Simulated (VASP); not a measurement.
# LuTlSe2 (R-3m) in VASP: single point with PBEsol

Aim: the single point of LuTlSe2 with PBEsol.

Everything below comes from runs of VASP 6.6.1. Logs are shortened: lines on timing, memory, paths and dates and some standing lists are left out, and cuts for length are marked.

### Step 1. The cell of the first run

Symmetry: R-3m, No. 166, trigonal system. Conventional cell: a = 4.067 Å, b = 4.067 Å, c = 23.103 Å, α = 90.00°, β = 90.00°, γ = 120.00°. Lu (site symmetry -3m) has 6 Se at 2.82 Å within 3.7 Å. Tl (site symmetry -3m) has 6 Se at 3.29 Å and 6 Tl at 4.07 Å within 4.3 Å. Se (site symmetry 3m) has 3 Lu at 2.82 Å and 3 Tl at 3.29 Å within 3.7 Å.

### Step 2. Single point, PBEsol (27.58 Å³/atom)

INCAR reads:

```
ALGO     = Normal         # electronic algorithm
EDIFF    = 1E-6           # SCF threshold, eV
ENCUT    = 520            # plane-wave cutoff, eV
GGA      = PS             # functional
ISIF     = 2              # what is computed and relaxed
ISMEAR   = 0              # smearing method
LASPH    = T              # aspherical terms in the spheres
LCHARG   = F              # write CHGCAR
LREAL    = F              # projectors in reciprocal space
LWAVE    = F              # write WAVECAR
NBANDS   = 33             # bands
NELM     = 80             # most SCF steps
PREC     = Accurate       # precision mode
SIGMA    = 0.02           # smearing width, eV
```

KPOINTS reads:

```
k-points
0
Gamma
  9 9 9
```

POSCAR reads:

```
LuTlSe2
1.0
    2.0335120581      1.1740485684      7.7010703325
   -2.0335120581      1.1740485684      7.7010703325
    0.0000000000     -2.3480976341      7.7010702566
Lu Tl Se
1 1 2
Direct
    1.0000000000      0.0000000000      0.0000000000
    0.5000000000      0.5000000000      0.5000000000
    0.7338861354      0.7338861354      0.7338861354
    0.2661138646      0.2661138646      0.2661138646
```

Potentials or basis: VASP PAW PBE potentials, release 64 (Lu, Tl_d, Se).

On the command line:

```
cat potpaw_PBE.64/Lu/POTCAR potpaw_PBE.64/Tl_d/POTCAR potpaw_PBE.64/Se/POTCAR > POTCAR
mpirun -np 1 vasp_std > vasp.out
```

OUTCAR:

```text
EDIFF = 1E-6
   ENCUT = 520
   GGA = PS
   ISIF = 2
   ISMEAR = 0
   LASPH = T
   LREAL = F
   NELM = 80
   PREC = Accurate

 ion  position               nearest neighbor table
   1  0.000  0.000  0.000-   3 2.82   4 2.82   3 2.82   3 2.82   4 2.82   4 2.82
   2  0.500  0.500  0.500-   4 3.29   3 3.29   4 3.29   4 3.29   3 3.29   3 3.29
   3  0.734  0.734  0.734-   1 2.82   1 2.82   1 2.82   2 3.29   2 3.29   2 3.29
   4  0.266  0.266  0.266-   1 2.82   1 2.82   1 2.82   2 3.29   2 3.29   2 3.29

  LATTYP: Found a trigonal (rhomboedric) cell.
 ALAT       =     8.0510897149
 COS(alpha) =     0.8724107256

  Lattice vectors:

 A1 = (   2.0335120581,   1.1740485684,   7.7010703325)
 A2 = (  -2.0335120581,   1.1740485684,   7.7010703325)
 A3 = (   0.0000000000,  -2.3480976341,   7.7010702566)

Analysis of symmetry for initial positions (statically):
=====================================================================
 Subroutine PRICEL returns:
 Original cell was already a primitive cell.

 Routine SETGRP: Setting up the symmetry group for a
 trigonal (rhombohedral) supercell.

 Subroutine GETGRP returns: Found 12 space group operations
 (whereof 12 operations were pure point group operations)
 out of a pool of 12 trial point group operations.

The static configuration has the point symmetry D_3d.

Analysis of symmetry for dynamics (positions and initial velocities):
=====================================================================
 Subroutine PRICEL returns:
 Original cell was already a primitive cell.

 Routine SETGRP: Setting up the symmetry group for a
 trigonal (rhombohedral) supercell.

 Subroutine GETGRP returns: Found 12 space group operations
 (whereof 12 operations were pure point group operations)
 out of a pool of 12 trial point group operations.

The dynamic configuration has the point symmetry D_3d.

 Subroutine INISYM returns: Found 12 space group operations
 (whereof 12 operations are pure point group operations),
 and found     1 'primitive' translations

----------------------------------------------------------------------------------------

                                     Primitive cell

  volume of cell :     110.3152

  direct lattice vectors                    reciprocal lattice vectors
     2.033512058  1.174048568  7.701070332     0.245880027  0.141958899  0.043284030
    -2.033512058  1.174048568  7.701070332    -0.245880027  0.141958899  0.043284030
     0.000000000 -2.348097634  7.701070257     0.000000000 -0.283917801  0.043284021

  length of vectors
     8.051089715  8.051089715  8.051089715     0.287198231  0.287198231  0.287198231

  position of ions in fractional coordinates (direct lattice)
     0.000000000  0.000000000  0.000000000
     0.500000000  0.500000000  0.500000000
     0.733886135  0.733886135  0.733886135
     0.266113865  0.266113865  0.266113865

  ion indices of the primitive-cell ions
   primitive index   ion index
                 1           1
                 2           2
                 3           3
                 4           4

----------------------------------------------------------------------------------------

 KPOINTS: k-points

Automatic generation of k-mesh.
 Grid dimensions read from file:
 generate k-points for:    9    9    9

 Generating k-lattice:

  Cartesian coordinates                     Fractional coordinates (reciprocal lattice)
     0.027320003  0.015773211  0.004809337     0.111111111 -0.000000000  0.000000000
    -0.027320003  0.015773211  0.004809337    -0.000000000  0.111111111  0.000000000
     0.000000000 -0.031546422  0.004809336     0.000000000  0.000000000  0.111111111

  Length of vectors
     0.031910915  0.031910915  0.031910915

  Shift w.r.t. Gamma in fractional coordinates (k-lattice)
     0.000000000  0.000000000  0.000000000

 Subroutine IBZKPT returns following result:
 ===========================================

 Found     85 irreducible k-points:

 Following reciprocal coordinates:
            Coordinates               Weight
  0.000000  0.000000  0.000000      1.000000
  0.111111  0.000000  0.000000      6.000000
  0.222222  0.000000  0.000000      6.000000
  0.333333  0.000000  0.000000      6.000000
  0.444444  0.000000  0.000000      6.000000
  0.111111  0.111111  0.000000      6.000000
[... 16 lines left out ...]
 -0.333333  0.333333  0.000000      6.000000
  0.444444  0.444444  0.000000      6.000000
 [... further k-points ...]
   k-points           NKPTS =     85   k-points in BZ     NKDIM =     85   number of bands    NBANDS=     33
   number of dos      NEDOS =    301   number of ions     NIONS =      4
   total plane-waves  NPLWV = 216000
   dimension x,y,z NGX =    60 NGY =   60 NGZ =   60
   dimension x,y,z NGXF=   120 NGYF=  120 NGZF=  120
   ions per type =               1   1   2
   NGX,Y,Z   is equivalent  to a cutoff of  12.39, 12.39, 12.39 a.u.
   NGXF,Y,Z  is equivalent  to a cutoff of  24.78, 24.78, 24.78 a.u.
 SYSTEM =  unknown system
   PREC   = accura    normal or accurate (medium, high low for compatibility)
   ISTART =      0    job   : 0-new  1-cont  2-samecut
   ICHARG =      2    charge: 1-file 2-atom 10-const
   ISPIN  =      1    spin polarized calculation?
   LNONCOLLINEAR =      F non collinear calculations
   LSORBIT =      F    spin-orbit coupling
   LASPH  =      T    aspherical Exc in radial PAW
   ENCUT  =  520.0 eV  38.22 Ry    6.18 a.u.  14.97 14.97 14.97*2*pi/ulx,y,z
   NELM   =     80;   NELMIN=  2; NELMDL= -5     # of ELM steps
   EDIFF  = 0.1E-05   stopping-criterion for ELM
   LREAL  =      F    real-space projection
   EDIFFG = 0.1E-04   stopping-criterion for IOM
   NSW    =      0    number of steps for IOM
   IBRION =     -1    ionic relax: 0-MD 1-quasi-New 2-CG
   NFREE  =      0    steps in history (QN), initial steepest desc. (CG)
   ISIF   =      2    stress and relaxation
   ISYM   =      2    0-nonsym 1-usesym 2-fastsym
   POTIM  = 0.5000    time-step for ionic-motion
   TEBEG  =    0.0;   TEEND  =   0.0 temperature during run
   PSTRESS=    0.0 pullay stress
   NELECT =      50.0000    total number of electrons
   NUPDOWN=      -1.0000    fix difference up-down
   EMIN   =  10.00;   EMAX   =-10.00  energy-range for DOS
   EFERMI =   0.00;   METHOD = LEGACY
   ISMEAR =     0;   SIGMA  =   0.02  broadening in eV -4-tet -1-fermi 0-gaus
   EFERMI_NEDOS =   21; number of points for ismear=-14 and -15
   IALGO  =     38    algorithm
   IMIX   =      4    mixing-type and parameters
     AMIX     =   0.40;   BMIX     =  1.00
     AMIX_MAG =   1.60;   BMIX_MAG =  1.00
  volume/ion in A,a.u.               =      27.58       186.11
  Fermi-wavevector in a.u.,A,eV,Ry     =   1.257534  2.376395 21.516144  1.581392
  Thomas-Fermi vector in A             =   2.391188
   LORBIT       =      0    0 simple, 1 ext, 2 COOP (PROOUT), +10 PAW based schemes
   GGA     = PS    functional components
   LHFCALC =     F    Hartree Fock is set to
   AEXX    =    0.0000 exact exchange contribution
   IVDW    =     0    specifies the selected vdW correction
   LEPSILON=     F    determine dielectric tensor
   LRPA    =     F    only Hartree local field effects (RPA)
 non-spin polarized calculation
 Gauss-broadening in eV      SIGMA  =   0.02
  energy-cutoff  :      520.00
  volume of cell :      110.32
 maximum number of plane-waves:      2994
   NGX = 29   NGY = 29   NGZ = 29

 number of electron      50.0000004 magnetization

 Free energy of the ion-electron system (eV)
  ---------------------------------------------------
  ext. energy  EPLUGINS =         0.00000000
  ---------------------------------------------------
  free energy    TOTEN  =       -20.49030465 eV

  energy without entropy =      -20.49030465  energy(sigma->0) =      -20.49030465

 E-fermi :   3.8827     XC(G=0):  -9.8243

 val. band max:        3.6586110826   @ k =   0.4444   0.4444   0.4444
 cond. band min:       4.6138017760   @ k =   0.4444   0.4444   0.0000
 fundamental gap:      0.9551906934
 Fermi energy:         3.8827465583

 k-point     1 :       0.0000    0.0000    0.0000
  band No.  band energies     occupation
      1     -52.7762      2.00000
      2     -23.4865      2.00000
      3     -23.4111      2.00000
      4     -23.4111      2.00000
      5      -9.6990      2.00000
      6      -8.8406      2.00000
[... 25 lines left out ...]
     32       8.7398      0.00000
     33       8.7399      0.00000

 k-point     2 :       0.1111    0.0000    0.0000
  band No.  band energies     occupation
      1     -52.7760      2.00000
      2     -23.4840      2.00000
      3     -23.4225      2.00000
      4     -23.4136      2.00000
      5      -9.6111      2.00000
      6      -8.8517      2.00000
[... 25 lines left out ...]
     32       9.0556      0.00000
     33       9.3332      0.00000

 k-point     3 :       0.2222    0.0000    0.0000
  band No.  band energies     occupation
      1     -52.7754      2.00000
      2     -23.4777      2.00000
      3     -23.4511      2.00000
      4     -23.4198      2.00000
      5      -9.3822      2.00000
      6      -8.8686      2.00000
[... 25 lines left out ...]
     32       9.1574      0.00000
     33       9.7151      0.00000

 k-point     4 :       0.3333    0.0000    0.0000
  band No.  band energies     occupation
      1     -52.7747      2.00000
      2     -23.4844      2.00000
      3     -23.4694      2.00000
      4     -23.4269      2.00000
      5      -9.1130      2.00000
      6      -8.8698      2.00000
[... 25 lines left out ...]
     32       8.8079      0.00000
     33       9.2742      0.00000

 k-point     5 :       0.4444    0.0000    0.0000
  band No.  band energies     occupation
      1     -52.7742      2.00000
      2     -23.5048      2.00000
      3     -23.4650      2.00000
      4     -23.4315      2.00000
      5      -8.9303      2.00000
      6      -8.8669      2.00000
[... 604 lines left out ...]
 k-point    22 :      -0.4444    0.3333   -0.0000
  band No.  band energies     occupation
      1     -52.7740      2.00000
      2     -23.4920      2.00000
      3     -23.4635      2.00000
      4     -23.4552      2.00000
      5      -8.9067      2.00000
      6      -8.8044      2.00000
[... 25 lines left out ...]
     32       9.6970      0.00000
     33      10.3090      0.00000

 k-point    23 :      -0.3333    0.3333    0.0000
  band No.  band energies     occupation
      1     -52.7739      2.00000
      2     -23.4771      2.00000
      3     -23.4771      2.00000
      4     -23.4622      2.00000
      5      -8.8318      2.00000
      6      -8.8318      2.00000
[... 25 lines left out ...]
     32       9.4335      0.00000
     33      10.3015      0.00000

 k-point    24 :       0.4444    0.4444    0.0000
  band No.  band energies     occupation
      1     -52.7742      2.00000
      2     -23.5048      2.00000
      3     -23.4650      2.00000
      4     -23.4315      2.00000
      5      -9.0170      2.00000
      6      -8.7636      2.00000
[... 25 lines left out ...]
     32       9.1825      0.00000
     33       9.6142      0.00000

 [... further k-points ...]
[... 5 lines left out ...]
  --------------------------------------------------------------------------------------
  -------------------------------------------------------------------------------------
  Total       -0.7897663     -0.7897663     -0.8047898      0.0000000      0.0000000      0.0000000
  in kB      -11.4702787    -11.4702787    -11.6884746      0.0000000      0.0000000      0.0000000
  external PRESSURE =     -11.5430107 kB  Pullay stress =       0.0000000 kB

 VOLUME and BASIS-vectors are now :
 -----------------------------------------------------------------------------
  energy-cutoff  :      520.00
  volume of cell :      110.32
      direct lattice vectors                 reciprocal lattice vectors
     2.033512058  1.174048568  7.701070332     0.245880027  0.141958899  0.043284030
    -2.033512058  1.174048568  7.701070332    -0.245880027  0.141958899  0.043284030
     0.000000000 -2.348097634  7.701070257     0.000000000 -0.283917801  0.043284021

 POSITION                                       TOTAL-FORCE (eV/Angst)
 -----------------------------------------------------------------------------------
      0.00000      0.00000      0.00000         0.000000      0.000000     -0.000000
      0.00000     -0.00000     11.55161         0.000000      0.000000     -0.000000
      0.00000     -0.00000     16.95513         0.000000     -0.000000      0.029533
      0.00000     -0.00000      6.14808         0.000000      0.000000     -0.029533
 -----------------------------------------------------------------------------------
    total drift:                                0.000000      0.000000      0.000000

  FREE ENERGIE OF THE ION-ELECTRON SYSTEM (eV)
  ---------------------------------------------------
  free  energy   TOTEN  =       -20.4903046537 eV

  energy  without entropy=      -20.4903046537  energy(sigma->0) =      -20.49030465
```

Wall time 9.3 min (1 thread of Intel Xeon Platinum 8488C (Sapphire Rapids), shared host); peak memory 0.72 GiB.

What came out:

* Free energy: -20.4903 eV
* Pressure: -1.2 GPa
* Largest force: 0.030 eV/Å
* Band gap on the k mesh: 0.96 eV (least direct gap 1.72 eV)

Forces in eV/Å, atoms in the order of the input:
```
Lu   0.000  0.000  0.000
Tl   0.000  0.000  0.000
Se   0.000  0.000  0.030
Se   0.000  0.000 -0.030
```

Caveat: the PAW data sets were made with another functional, which shifts forces and pressure a little; spin-orbit coupling is left out, which moves the levels of the heavy elements.
